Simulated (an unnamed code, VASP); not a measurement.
**SiGe3 (Si0.25Ge0.75, diamond-type random alloy): VASP beside the unnamed code**

One calculation is typed for both programs; each brings its own data sets. How far apart do they land? The cell is invented: As first built, before any earlier steps moved the atoms or strained the cell (in the runner's words): 1x1x1 conventional cells of the Ge type (8 atoms: 2 Si, 6 Ge); Ge/Si share their sites, the best of 600 random draws by like-pair counts in two shells; start lattice by linear mixing of the end members' cells; atoms moved at random by 0.02 A. It may not be a known or stable phase. The cell is taken from a series of runs on this material, whose earlier steps may have relaxed, scaled, displaced or heated it; both programs get it as it stands.

Program: the unnamed code. Level of theory: plane waves, with VASP 6.6.1 beside it; HSE06. Results are calculated unless marked as measured.

## 1. Starting point

Symmetry: R-3m, No. 166, trigonal system. Conventional cell: a = 8.027 Å, b = 8.027 Å, c = 9.823 Å, α = 90.00°, β = 90.00°, γ = 120.00°. Nearest to Si lie 1 Si at 2.40 Å and 3 Ge at 2.44 Å. Nearest to Ge lie 1 Si at 2.44 Å and 3 Ge at 2.48 Å. It derives from Ge. Farther neighbours are not listed.

## 2. The unnamed code: single point, HSE06

The unnamed code runs on its default PAW (the set named soft_2) files.

With cell and atoms fixed, the geometry can't cause a difference; cores, projectors, grids and the points listed under the comparison can.

The input, input.yaml:

```yaml
crystal:
  lattice:
    - [5.67382, -0.00162, 0.00167]
    - [-0.00162, 5.67459, 0.00168]
    - [0.00167, 0.00168, 5.67468]
  atoms:
    - { symbol: Si, position: [0.25444, 0.25286, 0.74653] }
    - { symbol: Si, position: [0.49833, 0.4966, 0.50266] }
    - { symbol: Ge, position: [0.00464, 0.00303, 0.50275] }
    - { symbol: Ge, position: [0.25472, 0.74664, 0.2529] }
    - { symbol: Ge, position: [0.00479, 0.49679, 0.99637] }
    - { symbol: Ge, position: [0.49836, 0.00311, 0.99629] }
    - { symbol: Ge, position: [0.74813, 0.74646, 0.74641] }
    - { symbol: Ge, position: [0.74828, 0.25299, 0.25279] }
kpoints:
  mp_grid: { grid: [2, 2, 2] }
hamiltonian:
  xc: hse06
scf:
  occupations: { method: fermi_dirac, width: 0.01 }
output:
  forces: true
  eigenvalues: true
```

Run with:

```console
$ dft run input.yaml --threads 8 --pin off --max-ram 15360MiB --backend cpu --events-out ev --progress --plain --runs-dir out
```

Numbers of over 12 decimals in the logs are rounded to 6 here.

The log of the run:

```text
exact exchange: scf.exx.singularity resolves to wigner_seitz, which cuts the screened interaction at the faces of the exchange supercell's Wigner-Seitz cell, so that each pair interacts once, at the shortest of its separations (the periodic images that this leaves out come, for a point-like exchange hole, to about 0.002 eV on a filled level). The cut falls within the interaction's reach, and what an exchange supercel [...]
Engine: dft, aarch64-unknown-linux-gnu
Pseudopotentials: kind: paw
Pseudopotential: Si, paw, valence charge 4, recommended cutoff 420 eV (normal), Si.paw
Pseudopotential: Ge, paw, valence charge 14, recommended cutoff 420 eV (normal), Ge.paw
Functional definition: HSE06
  parameter a = 0.25
  parameter omega = 0.11/bohr
  exchange = pbe_x - a*pbe_x_sr(omega) + a*exact_x_sr(omega)
  correlation = pbe_c
Crystal: 8 atoms, lattice volume = 182.705 Å³
Basis set: ecut = 420 eV, 3575 PW (Γ), exchange–correlation on 80×80×80 points (8 copies of the dense FFT grid, shifted against one another)
Bands: 56, of which v1, the nominal top of the filled ones, is band 46 counted from 1 (45 counted from 0)
Symmetry: 1 space group operations
Space group: P1 (ITA 1), of the structure as read, at distance tolerance 5.7e-5 Å
k-points: 8
Non-local potential: Si, projectors of the file, l = 0: 2, l = 1: 2, l = 2: 2
Non-local potential: Ge, projectors of the file, l = 0: 2, l = 1: 2, l = 2: 3, l = 3: 1
PAW form: soft (Blöchl's): semilocal exchange-correlation on the pseudo side does not see the compensation charge
PAW frozen core: Si, regenerated for the run's functional, and the local potential with it (the file was generated under x = pbe(κ = 0.804, μ = 0.219515), c = pbe(β = 0.066725))
PAW frozen core: Ge, regenerated for the run's functional, and the local potential with it (the file was generated under x = pbe(κ = 0.804, μ = 0.219515), c = pbe(β = 0.066725))
PAW one-centre angular grid: Si, 110 points (default); XC on 64 Gauss nodes
PAW one-centre angular grid: Ge, 590 points (default); XC on 64 Gauss nodes
Initial density: superposition of atomic densities (neutral atoms: chi_scale 0, normalization atom), corrected by the library's trained network
Initial wavefunctions: pseudopotential atomic-orbital guess
Functional: x = pbe(κ = 0.804, μ = 0.219515), c = pbe(β = 0.066725), warm-up for x = pbe(κ = 0.804, μ = 0.219515) + 0.25 (exact − pbe) at short range (hse, ω = 0.207870 Å⁻¹), c = pbe(β = 0.066725); HSE06 as pw.x's `hse` composes it (authors' and Libxc's form: `xc: wpbeh`)
SCF iter   1: F=—  HF=-27040.365242 eV  |F-HF|=—  |Δ(HF+E_count)|=         —  Δρ=2.03e-3  dr2=6.49e-3  ethr=1.77e-3  ⟨swp⟩=7.6  Hψ=1804  notcnv=0
preconditioner: auto → none  [insulator: Δε(μ)=0.161 eV  Ē_g=20.884 eV  σ=0.010 eV  W_gap=1.00  n_scr=32 (ndim 8)  ℏωp=26.3 eV  f_vac=0.037  D(μ)=0.02/eV (n_scr^D=0)]
SCF iter   2: F=—  HF=-27040.365463 eV  |F-HF|=—  |Δ(HF+E_count)|=   2.21e-4  Δρ=9.34e-4  dr2=1.04e-3  ethr=7.06e-6  ⟨swp⟩=5.6  Hψ=1321  notcnv=0  defer=18
SCF iter   3: F=—  HF=-27040.365587 eV  |F-HF|=—  |Δ(HF+E_count)|=   1.24e-4  Δρ=2.29e-4  dr2=1.97e-4  ethr=1.13e-6  ⟨swp⟩=5.2  Hψ=1063  notcnv=0  defer=9
SCF iter   4: F=—  HF=-27040.365556 eV  |F-HF|=—  |Δ(HF+E_count)|=   3.08e-5  Δρ=8.03e-5  dr2=2.84e-5  ethr=2.14e-7  ⟨swp⟩=4.6  Hψ=990  notcnv=0  defer=5
iter 5 solved again at ethr=9.38e-10 eV; its pass at ethr=3.08e-8 eV (dr2=8.63e-7 eV) is discarded
SCF iter   5: F=-27040.365552 eV  HF=-27040.365552 eV  |F-HF|=2.49e-7  |Δ(HF+E_count)|=   4.24e-6  Δρ=3.39e-5  dr2=9.86e-7  ethr=9.38e-10  ⟨swp⟩=4.2  Hψ=2289  notcnv=0  defer=2
SCF 1 stopped early in 5 iterations: F = -27040.365552 eV  dr2 = 9.86e-7
  greatest PAW one-centre occupation: 0.998 electrons in one spin orbital (limit 2), on the Ge atom at site 6 (counted from 0), in its partial waves of l = 2
Initial density: handed on by an earlier stage of this run
Initial wavefunctions: those handed on with the density
Functional: x = pbe(κ = 0.804, μ = 0.219515) + 0.25 (exact − pbe) at short range (hse, ω = 0.207870 Å⁻¹), c = pbe(β = 0.066725); HSE06 as pw.x's `hse` composes it (authors' and Libxc's form: `xc: wpbeh`)
Exchange kernel: α = 0.2500, screened, ω = 0.2079 Å⁻¹, Wigner–Seitz truncation, v(0) = 960.1382 eV·Å³, q-mesh 2×2×2, nearest image of the exchange supercell L = 11.35 Å, pair-density grid 25×25×25, without the augmentation charges, whose exchange is taken in its separable form by FFT convolution over the k-point mesh (sized by the pseudopotential files, 40×40×40 at the most), smooth part of the exact exchange by density-matrix convolution
Frozen-core exchange: fock
SCF iter   1: F=—  HF=-27046.703484 eV  |F-HF|=—  |Δ(HF+E_count)|=         —  Δρ=1.06e-2  dr2=7.25e-2  ethr=1.07e-8  ⟨swp⟩=11.9  Hψ=2872  notcnv=0
preconditioner: auto → none  [insulator: Δε(μ)=0.793 eV  Ē_g=9.653 eV  σ=0.010 eV  W_gap=1.00  n_scr=32 (ndim 8)  ℏωp=15.5 eV  f_vac=0.041  D(μ)=0.00/eV (n_scr^D=0)]
SCF iter   2: F=—  HF=-27046.645972 eV  |F-HF|=—  |Δ(HF+E_count)|=   5.75e-2  Δρ=2.99e-3  dr2=1.45e-2  ethr=1.07e-8  ⟨swp⟩=5.4  Hψ=2143  notcnv=0
SCF iter   3: F=—  HF=-27046.644470 eV  |F-HF|=—  |Δ(HF+E_count)|=   1.50e-3  Δρ=1.55e-3  dr2=4.32e-3  ethr=1.07e-8  ⟨swp⟩=5.0  Hψ=1849  notcnv=0
SCF iter   4: F=—  HF=-27046.674904 eV  |F-HF|=—  |Δ(HF+E_count)|=   3.04e-2  Δρ=1.44e-3  dr2=1.83e-3  ethr=1.07e-8  ⟨swp⟩=5.5  Hψ=2129  notcnv=0
SCF iter   5: F=—  HF=-27046.674202 eV  |F-HF|=—  |Δ(HF+E_count)|=   7.02e-4  Δρ=1.63e-4  dr2=8.27e-5  ethr=1.07e-8  ⟨swp⟩=5.0  Hψ=1665  notcnv=0
SCF iter   6: F=—  HF=-27046.674746 eV  |F-HF|=—  |Δ(HF+E_count)|=   5.44e-4  Δρ=1.53e-4  dr2=4.72e-5  ethr=1.07e-8  ⟨swp⟩=4.8  Hψ=1453  notcnv=0
SCF iter   7: F=-27046.674731 eV  HF=-27046.674731 eV  |F-HF|=1.24e-7  |Δ(HF+E_count)|=   1.56e-5  Δρ=1.02e-5  dr2=1.84e-6  ethr=1.07e-8  ⟨swp⟩=4.0  Hψ=1199  notcnv=0
SCF 2 stopped early in 7 iterations: F = -27046.674731 eV  dr2 = 1.84e-6
  Residual-converged pass: ⟨swp⟩=3.8  Hψ=1055  notcnv=0  max |occ|·‖R‖ = 6.6e-6 eV (tolerance 6.7e-6 eV)  dr2=1.84e-6  dr2_onsite=5.31e-8  max |Δocc| = 0.0e0
hybrid outer 1: dexx = +3.557e-2 eV, tail = 1.61e-4 eV
Exchange kernel: α = 0.2500, screened, ω = 0.2079 Å⁻¹, Wigner–Seitz truncation, v(0) = 960.1382 eV·Å³, q-mesh 2×2×2, nearest image of the exchange supercell L = 11.35 Å, pair-density grid 25×25×25, without the augmentation charges, whose exchange is taken in its separable form by FFT convolution over the k-point mesh (sized by the pseudopotential files, 40×40×40 at the most), smooth part of the exact exchange by density-matrix convolution
Frozen-core exchange: fock
SCF iter   1: F=—  HF=-27046.675962 eV  |F-HF|=—  |Δ(HF+E_count)|=         —  Δρ=7.56e-5  dr2=5.38e-6  ethr=8.77e-7  ⟨swp⟩=7.0  Hψ=1070  notcnv=0
preconditioner: auto → none  [insulator: Δε(μ)=0.858 eV  Ē_g=9.665 eV  σ=0.010 eV  W_gap=1.00  n_scr=32 (ndim 8)  ℏωp=15.5 eV  f_vac=0.041  D(μ)=0.00/eV (n_scr^D=0)]
SCF iter   2: F=—  HF=-27046.675963 eV  |F-HF|=—  |Δ(HF+E_count)|=   1.56e-6  Δρ=1.05e-5  dr2=4.19e-7  ethr=4.06e-9  ⟨swp⟩=4.0  Hψ=1418  notcnv=0
SCF iter   3: F=—  HF=-27046.675965 eV  |F-HF|=—  |Δ(HF+E_count)|=   2.25e-6  Δρ=9.64e-6  dr2=1.28e-7  ethr=1.44e-10  ⟨swp⟩=5.2  Hψ=1669  notcnv=0  defer=4
SCF iter   4: F=—  HF=-27046.675965 eV  |F-HF|=—  |Δ(HF+E_count)|=   1.96e-7  Δρ=1.86e-6  dr2=3.65e-8  ethr=1.13e-10  ⟨swp⟩=3.2  Hψ=1197  notcnv=0
SCF iter   5: F=—  HF=-27046.675965 eV  |F-HF|=—  |Δ(HF+E_count)|=   5.74e-9  Δρ=5.01e-7  dr2=7.17e-9  ethr=1.41e-11  ⟨swp⟩=3.0  Hψ=1201  notcnv=0
SCF iter   6: F=—  HF=-27046.675965 eV  |F-HF|=—  |Δ(HF+E_count)|=   6.60e-8  Δρ=1.37e-6  dr2=2.76e-9  ethr=1.17e-12  ⟨swp⟩=5.8  Hψ=1704  notcnv=0  defer=2
SCF iter   7: F=-27046.675965 eV  HF=-27046.675965 eV  |F-HF|=1.41e-9  |Δ(HF+E_count)|=   1.34e-9  Δρ=4.47e-7  dr2=4.28e-10  ethr=1.17e-12  ⟨swp⟩=3.0  Hψ=979  notcnv=0
SCF 3 converged in 7 iterations: F = -27046.675965 eV  dr2 = 4.28e-10
  Residual-converged pass: ⟨swp⟩=3.0  Hψ=921  notcnv=0  max |occ|·‖R‖ = 5.4e-7 eV (tolerance 5.5e-7 eV)  dr2=4.17e-10  dr2_onsite=1.71e-9  max |Δocc| = 0.0e0
hybrid outer 2: dexx = +3.008e-6 eV, tail = 6.98e-8 eV, Δε = 3.04e-3 eV (about 9.01e-5 eV left of the loop's levels), ΔF = 2.41e-3 eV/Å (tail 7.44e-4)
hybrid SCF converged: 2 outer / 14 inner (+5 warm-up), last move |dexx| = 3.01e-6 eV, tail = 6.98e-8 eV
Stability not checked: this state was not tested for a lower state beside it, because the functional holds exact exchange (a hybrid, or Hartree-Fock), whose exchange loop this test does not read (fock_operator; see scf.lower_state_search)
Free energy (F): -27046.675966 eV
Frozen-core exchange: fock
Harris-Foulkes:  -27046.675966 eV  (|F-HF|=1.41e-9)
Internal energy: -27046.675966 eV  (E = F + TS)
E sigma→0 (E₀):  -27046.675966 eV
Fermi energy:    7.683851 eV
--- Per-component energies (eV) ---
  E_band       = -1173.905321
  E_kinetic    = 742.020620
  E_local      = -15990.337419  (includes V_loc(G=0)·N_el)
  E_nonlocal   = 2569.571063
  E_hartree    = 7064.182934
  E_xc         = -453.115497
  E_vxc        = -385.521133  (∫ρ·V_xc dr)
  E_exx        = -337.989131  (= α·E_x^exact, valence–valence)
  E_paw        = -12926.842066  (= ΣΔE_a)
  E_vpaw       = -1562.027657  (= ΣTr[D̂ρ^β])
  E_aug_tail   = 0.002132  (compensation charges beyond the density's cutoff)
  E_ewald      = -7711.858124
  E_core_change = -2.310474  (= ΣΔE_core)
  E_smearing   = -0.000000  (= −TS)
  E_closure    = -0.000001  (closes the sum)
  Σ components = -27046.675966   (vs F -27046.675966, Δ=0.00e0)
--- Forces (eV/Å), atoms counted from 1 ---
  atom   1  Si    -0.03413656    -0.03550914     0.03550492
  atom   2  Si     0.03658543     0.03743345    -0.03582992
  atom   3  Ge    -0.02595579    -0.02752232    -0.02275953
  atom   4  Ge    -0.02473442     0.02623060    -0.02784430
  atom   5  Ge    -0.02754082     0.02138593     0.02701293
  atom   6  Ge     0.02223160    -0.02757718     0.02757490
  atom   7  Ge     0.02790100     0.02846598     0.02310383
  atom   8  Ge     0.02559721    -0.02293888    -0.02672191
  max |Σ_I F_I| component: 5.24e-5 eV/Å
--- Band table (eV; the first three rows and the last of 8) ---
  k-point 0: bands = [... 42 lower, 4.1802, 7.2273, 7.2280, 7.2574, 8.4305, 8.4314, 8.4681, 8.4692, ... 6 higher]
  k-point 1: bands = [... 42 lower, 5.0210, 5.1613, 5.2181, 5.3703, 8.7780, 9.0266, 10.7025, 10.8491, ... 6 higher]
  k-point 2: bands = [... 42 lower, 5.0209, 5.1611, 5.2179, 5.3704, 8.7780, 9.0263, 10.7023, 10.8493, ... 6 higher]
  k-point 7: bands = [... 42 lower, 5.8240, 5.9723, 6.0636, 6.0648, 8.1161, 8.1164, 8.3221, 8.7652, ... 6 higher]
```

Run time: 27 s. Hardware: 8 threads of Arm Neoverse N1, shared host; peak memory 1.9 GiB.

The column dr2 measures how far the density is from self-consistency, as an energy; F and HF (Harris–Foulkes) agree once it is small.

(Continued in part 2 of 2.)

[Lines on the potential files, build, host, timing and source positions are cut from VASP's logs without a mark.]

[Logs are printed without paths, hosts, clocks, repeated set-up lines and the standing remarks that a program may print on its own settings, such as how far it seeks lower states.]

[Hosts, paths, dates, database ids (printed as entryN), source tags and the programs' standing remarks are cut or masked in the printed files.]

[VASP runs that did not converge can be left out without a line of their own.]
